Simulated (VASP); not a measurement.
# GeMo: energy above the lowest point against volume scale, fitted and tested on a withheld row

System: GeMo, 1 Mo and 1 Ge in the cell, space group Cmmm. It takes the structure of a Materials Project entry for TiMo (space group 65 there), with some of its atoms replaced by other elements, volume scaled by an estimate. From the study “GeMo with PBE + D3(BJ): from relaxation to properties”.

Method: PBE with D3(BJ); plane waves and PAW (Mo_sv, Ge_d); invented cell (VASP 6.6.1). Settings shared by all rows: PAW datasets (Mo_sv, Ge_d), PAW release PBE 64, 10×10×7 k-mesh, ENCUT 410 eV, ISMEAR 0, SIGMA 0.05 eV. Spin-orbit coupling is left out; it would split some degenerate bands. The k-sampling is coarse for a metal, so the Fermi level, pressures and the shape of the cell carry errors. All values are for a static lattice at zero temperature.

The table, with one value held back:

```
volume scale  energy above the lowest point (meV/atom)
        0.94                                     42.01
        0.96                                     18.91
        0.98                                      5.22
           1                                      0.00
        1.02                                      2.29
        1.04                                         ?
        1.06                                     26.41
```

Q: What energy above the lowest point should the row at volume scale = 1.04 hold? Fit a suitable law to the other rows.

**Law.** Energy against volume follows the Birch–Murnaghan form, which is a polynomial in the Eulerian strain: third order, a cubic in t = (V/1)^(−2/3) − 1. In symbols, E = c0 + c1 t + c2 t² + c3 t³, with energy above the lowest point in meV/atom.

**Fit.** Least squares on 6 rows gives c0 = -0.0080355, c1 = 99.6768, c2 = 21057.4 and c3 = 6383.93.

```
volume scale          t  computed     fit  computed − fit
        0.94   0.042113     42.01  42.012          -0.002
        0.96   0.027588     18.91  18.903           0.007
        0.98    0.01356      5.22   5.231          -0.011
           1          0      0.00  -0.008           0.008
        1.02  -0.013115      2.29   2.292          -0.002
        1.06  -0.038101     26.41  26.410           0.000
```

The slope vanishes at t = -0.002369, so the minimum lies at V = 1 × (1 + t)^(−3/2) = 1.004.

Shape and fractional positions are held, so this modulus can lie above that of a cell free to relax.

**Prediction.** At volume scale = 1.04, t = -0.025808, so the law predicts 11.335 meV/atom. The computed value is 11.31 meV/atom, 0.025 below the prediction. The row lies between fitted rows, so this is an interpolation. The miss is 4 times the rms residual of the fit, 0.006.

Measured cost of this study's runs, whether or not they are used above (VASP, SCF, PBE+D3(BJ), GeMo, 2 atoms, k-mesh 10×10×7, cutoff 410 eV): 7 runs, 43 to 57 s each, on 1 MPI rank of AMD EPYC 7R43 (Zen 3), shared host.

[Lines on the potential files, build, host, timing and source positions are cut from VASP's logs without a mark.]

[Logs are printed without paths, hosts, clocks, repeated set-up lines and the standing remarks that a program may print on its own settings, such as how far it seeks lower states.]

[Hosts, paths, dates, database ids (printed as entryN), source tags and the programs' standing remarks are cut or masked in the printed files.]

[A measured line is paired with the nearest computed mode of its activity, which favours agreement.]

[In band tables of VASP the shares of atoms and orbitals are scaled to a sum of 1 inside the atoms' spheres.]
